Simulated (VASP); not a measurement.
# Interstitial C in a supercell of ZrN

Wanted: what interstitial C costs in ZrN and how the lattice relaxes round it. The start is a cell from a database of measured crystal structures.

Method: PBE; plane waves and PAW (Zr_sv, N), in the first sound run; inputs show where later runs differ, in VASP 6.6.1.

The database entry behind the starting cell differs from later determinations by our own check (an axis about 0.5 % long against later determinations), so it need not match the best structure at ambient conditions.

**1. The host crystal**

Symmetry: Fm-3m, No. 225, cubic system. Conventional cell: a = 4.600 Å, b = 4.600 Å, c = 4.600 Å, α = 90.00°, β = 90.00°, γ = 90.00°. Nearest to Zr lie 6 N at 2.30 Å. N has 6 Zr at 2.30 Å nearest. Farther neighbours and most contacts between anions are not listed.

Coordinates:

```cif
data_structure
_symmetry_space_group_name_H-M 'Fm-3m'
_symmetry_Int_Tables_number 225
_cell_length_a 4.6000
_cell_length_b 4.6000
_cell_length_c 4.6000
_cell_angle_alpha 90.000
_cell_angle_beta 90.000
_cell_angle_gamma 90.000
_cell_volume 97.34
loop_
_atom_site_label
_atom_site_type_symbol
_atom_site_symmetry_multiplicity
_atom_site_Wyckoff_symbol
_atom_site_fract_x
_atom_site_fract_y
_atom_site_fract_z
_atom_site_occupancy
Zr1 Zr 4 b 0.50000 0.00000 0.00000 1
N1 N 4 a 0.00000 0.00000 0.00000 1
```

**2. The host at zero pressure**

The later steps need the crystal at this functional's own lattice; a raised cutoff keeps the stress reliable while the cell changes.

File INCAR:

```
SYSTEM = ZrN
PREC = Accurate
ENCUT = 520
EDIFF = 1E-06
NELM = 120
ISMEAR = 0
SIGMA = 0.05
LREAL = .FALSE.
ALGO = Normal
GGA = PE
NBANDS = 14
LORBIT = 11
LWAVE = .FALSE.
LCHARG = .FALSE.
KPAR = 4
IBRION = 2
NSW = 40
ISIF = 3
EDIFFG = -0.02
POTIM = 0.4
```

File POSCAR:

```
ZrN
1.0
    0.0000000000      2.3000000000      2.3000000000
    2.3000000000      0.0000000000      2.3000000000
    2.3000000000      2.3000000000      0.0000000000
Zr N
1 1
Direct
    0.5000000000      0.5000000000      0.5000000000
    0.0000000000      0.0000000000      0.0000000000
```

File KPOINTS:

```
Automatic mesh
0
Gamma
7 7 7
0 0 0
```

The projector-augmented-wave data sets are Zr_sv and N (PBE family, release 64).

Started as:

```
> mpirun -np 4 vasp_std
```

The log of the run:

```text
[banner, memory and clock lines left out]
running    4 mpi-ranks, on    1 nodes
 distrk:  each k-point on    1 cores,    4 groups
 distr:  one band on    1 cores,    1 groups

 POSCAR found type information on POSCAR ZrN
 POSCAR found :  2 types and       2 ions
 LDA part: xc-table for (Slater+PW92), standard interpolation
 POSCAR, INCAR and KPOINTS ok, starting setup
 FFT: planning ... GRIDC
 FFT: planning ... GRID_SOFT
 FFT: planning ... GRID
 WAVECAR not read
 entering main loop
       N       E                     dE             d eps       ncg     rms          rms(c)
DAV:   1     0.111973408573E+03    0.11197E+03   -0.90466E+03   560   0.120E+03
DAV:   2    -0.168355834069E+02   -0.12881E+03   -0.12126E+03   722   0.323E+02
DAV:   3    -0.237130959792E+02   -0.68775E+01   -0.68391E+01   884   0.665E+01
DAV:   4    -0.238189692713E+02   -0.10587E+00   -0.10583E+00   698   0.593E+00
DAV:   5    -0.238200157574E+02   -0.10465E-02   -0.10465E-02   706   0.507E-01    0.213E+01
DAV:   6    -0.205024046100E+02    0.33176E+01   -0.92214E+00   602   0.289E+01    0.791E+00
DAV:   7    -0.203830176572E+02    0.11939E+00   -0.71506E-01   664   0.765E+00    0.667E+00
DAV:   8    -0.203733031947E+02    0.97145E-02   -0.29838E-01   650   0.501E+00    0.381E+00
DAV:   9    -0.203549809409E+02    0.18322E-01   -0.77183E-02   638   0.246E+00    0.961E-01
DAV:  10    -0.203548484817E+02    0.13246E-03   -0.17336E-03   726   0.486E-01    0.385E-01
DAV:  11    -0.203547254362E+02    0.12305E-03   -0.68256E-04   662   0.240E-01    0.784E-02
DAV:  12    -0.203547176743E+02    0.77618E-05   -0.18027E-05   668   0.372E-02    0.486E-03
DAV:  13    -0.203547173683E+02    0.30601E-06   -0.33690E-07   414   0.579E-03
   1 F= -.20354717E+02 E0= -.20354110E+02  d E =-.203547E+02
 curvature:   0.00 expect dE= 0.000E+00 dE for cont linesearch  0.000E+00
 trial: gam= 0.00000 g(F)=  0.366E-66 g(S)=  0.239E-03 ort = 0.000E+00 (trialstep = 0.100E+01)
 search vector abs. value=  0.239E-03
 bond charge predicted
       N       E                     dE             d eps       ncg     rms          rms(c)
DAV:   1    -0.203561190770E+02   -0.14014E-02   -0.47764E-02   608   0.228E+00    0.482E-01
DAV:   2    -0.203548798444E+02    0.12392E-02   -0.27537E-03   656   0.562E-01    0.146E-01
DAV:   3    -0.203546352338E+02    0.24461E-03   -0.14895E-03   834   0.314E-01    0.675E-02
DAV:   4    -0.203546625799E+02   -0.27346E-04   -0.21859E-05   686   0.501E-02    0.357E-02
DAV:   5    -0.203546897323E+02   -0.27152E-04   -0.22411E-05   870   0.246E-02    0.128E-02
DAV:   6    -0.203546966554E+02   -0.69230E-05   -0.56151E-06   864   0.143E-02    0.287E-03
DAV:   7    -0.203546968533E+02   -0.19792E-06   -0.60117E-08   322   0.278E-03
   2 F= -.20354697E+02 E0= -.20354090E+02  d E =0.205150E-04
 trial-energy change:    0.000021  1 .order    0.000022   -0.000239    0.000283
 step:   0.4579(harm=  0.4579)  dis= 0.00000  next Energy=   -20.354772 (dE=-0.548E-04)
 bond charge predicted
       N       E                     dE             d eps       ncg     rms          rms(c)
DAV:   1    -0.203551927392E+02   -0.49608E-03   -0.14032E-02   602   0.123E+00    0.261E-01
DAV:   2    -0.203548347180E+02    0.35802E-03   -0.81001E-04   656   0.305E-01    0.789E-02
DAV:   3    -0.203547643257E+02    0.70392E-04   -0.43498E-04   834   0.169E-01    0.363E-02
DAV:   4    -0.203547693269E+02   -0.50012E-05   -0.62233E-06   680   0.268E-02    0.193E-02
DAV:   5    -0.203547732462E+02   -0.39193E-05   -0.66143E-06   842   0.133E-02    0.700E-03
DAV:   6    -0.203547730220E+02    0.22427E-06   -0.15400E-06   646   0.772E-03
   3 F= -.20354773E+02 E0= -.20354166E+02  d E =-.556536E-04
 curvature:  -0.23 expect dE=-0.799E-08 dE for cont linesearch -0.799E-08
 trial: gam= 0.00000 g(F)=  0.576E-60 g(S)=  0.349E-07 ort =-0.289E-05 (trialstep = 0.892E+00)
 search vector abs. value=  0.350E-07
 reached required accuracy - stopping structural energy minimisation
```

Run time: 7 s. Hardware: 4 MPI ranks of Intel Xeon Platinum 8488C (Sapphire Rapids), shared host; peak memory 0.56 GiB.

Lines that name or quote the potential files are left out of all logs, and their timing lines are given in words.

Parts of OUTCAR (step 2):

```text
ion  position               nearest neighbor table
   1  0.500  0.500  0.500-   2 2.30   2 2.30   2 2.30   2 2.30   2 2.30   2 2.30
   2  0.000  0.000  0.000-   1 2.30   1 2.30   1 2.30   1 2.30   1 2.30   1 2.30

  LATTYP: Found a face centered cubic cell.
 ALAT       =     4.6000000000

 Subroutine GETGRP returns: Found 48 space group operations
 (whereof 48 operations were pure point group operations)

The static configuration has the point symmetry O_h .

 Found     20 irreducible k-points:

   k-points           NKPTS =     20   k-points in BZ     NKDIM =     20   number of bands    NBANDS=     14

   dimension x,y,z NGX =    24 NGY =   24 NGZ =   24
   dimension x,y,z NGXF=    48 NGYF=   48 NGZF=   48

   ENCUT  =  520.0 eV  38.22 Ry    6.18 a.u.   6.05  6.05  6.05*2*pi/ulx,y,z

   NELECT =      17.0000    total number of electrons

 k-points in reciprocal lattice and weights: Automatic mesh
   0.00000000  0.00000000  0.00000000       0.003
   0.14285714  0.00000000  0.00000000       0.023
   0.28571429  0.00000000  0.00000000       0.023
   0.42857143  0.00000000  0.00000000       0.023
   0.14285714  0.14285714  0.00000000       0.017
   0.28571429  0.14285714  0.00000000       0.070
   0.42857143  0.14285714  0.00000000       0.070
  -0.42857143  0.14285714  0.00000000       0.070
  -0.28571429  0.14285714  0.00000000       0.070
[...]
-0.42857143  0.42857143  0.14285714       0.070
  -0.28571429  0.42857143  0.14285714       0.070

 average (electrostatic) potential at core
       1 -72.4678       2 -57.6935

 E-fermi :  12.0345

 k-point     1 :       0.0000    0.0000    0.0000
  band No.  band energies     occupation
    ...
      7       9.2095      2.00000
      8       9.2095      2.00000
      9      11.4726      2.00000
     10      11.4726      2.00000
     11      11.4726      2.00000
     12      13.4346      0.00000
     13      13.4346      0.00000
     14      14.6638      0.00000

 k-point     2 :       0.1429    0.0000    0.0000
  band No.  band energies     occupation
    ...
      7       8.2797      2.00000
      8       8.2797      2.00000
      9      11.8993      1.99987
     10      12.0203      1.31251
     11      12.0203      1.31251
     12      14.7346      0.00000
     13      14.7346      0.00000
     14      15.7342      0.00000

 k-point     3 :       0.2857    0.0000    0.0000
  band No.  band energies     occupation
    ...
      4     -15.4241      2.00000
      5      -3.1082      2.00000
      6       5.7862      2.00000
      7       7.0189      2.00000
      8       7.0189      2.00000
      9      12.7731      0.00000
     10      13.3056      0.00000
     11      13.3056      0.00000
     12      17.1388      0.00000
     13      17.1388      0.00000
    ...

  Total        0.0007762      0.0007762      0.0007762     -0.0000000      0.0000000      0.0000000
  in kB        0.0511950      0.0511950      0.0511950     -0.0000000      0.0000000      0.0000000
  external PRESSURE =       0.0511950 kB  Pullay stress =       0.0000000 kB

  energy-cutoff  :      520.00
  volume of cell :       24.29
      direct lattice vectors                 reciprocal lattice vectors
     0.000000000  2.298693627  2.298693627    -0.217514850  0.217514850  0.217514850
     2.298693627  0.000000000  2.298693627     0.217514850 -0.217514850  0.217514850
     2.298693627  2.298693627  0.000000000     0.217514850  0.217514850 -0.217514850

 POSITION                                       TOTAL-FORCE (eV/Angst)
 -----------------------------------------------------------------------------------
      2.29869      2.29869      2.29869        -0.000000     -0.000000     -0.000000
      0.00000      0.00000      0.00000         0.000000      0.000000      0.000000
 -----------------------------------------------------------------------------------
    total drift:                                0.000000     -0.000000      0.000000

  FREE ENERGIE OF THE ION-ELECTRON SYSTEM (eV)
  ---------------------------------------------------
  free  energy   TOTEN  =       -20.3547730220 eV

  energy  without entropy=      -20.3535585456  energy(sigma->0) =      -20.35416578

 reached required accuracy - stopping structural energy minimisation

 total charge
# of ion       s       p       d       tot
------------------------------------------
    1        2.159   6.028   1.665   9.852
    2        1.242   2.469   0.000   3.711
--------------------------------------------------
tot          3.401   8.497   1.665  13.562

[... 3 further parts left out ...]
```

This run has no spin polarisation. Its electron count is odd, so without a moment it is a metal by construction. The k-mesh is coarse for a metal. The run keeps the 48 symmetry operations of its start, so it cannot find a distortion of lower symmetry.

Little changed from the start: no atom moved by 0.005 Å and no cell edge by 0.1 %.

Numbers from this step:

| Item | Value |
| --- | --- |
| electronic cycles | 26 |
| electrons | 17 |
| free energy (TOTEN) | -20.35 eV |
| energy at zero smearing | -20.35 eV |
| Fermi energy | 12.03 eV |
| labelled metallic, from the levels on this mesh | yes |

The run ended after 3 ionic steps, 0.000 eV below its first step, once forces and stress met EDIFFG = -0.02.

(Continued in part 2 of 6.)

[Lines on the potential files, build, host, timing and source positions are cut from VASP's logs without a mark.]

[Logs are printed without paths, hosts, clocks, repeated set-up lines and the standing remarks that a program may print on its own settings, such as how far it seeks lower states.]

[Hosts, paths, dates, database ids (printed as entryN), source tags and the programs' standing remarks are cut or masked in the printed files.]

[In band tables of VASP the shares of atoms and orbitals are scaled to a sum of 1 inside the atoms' spheres.]

[Runs that stopped without an error message from VASP are left out.]
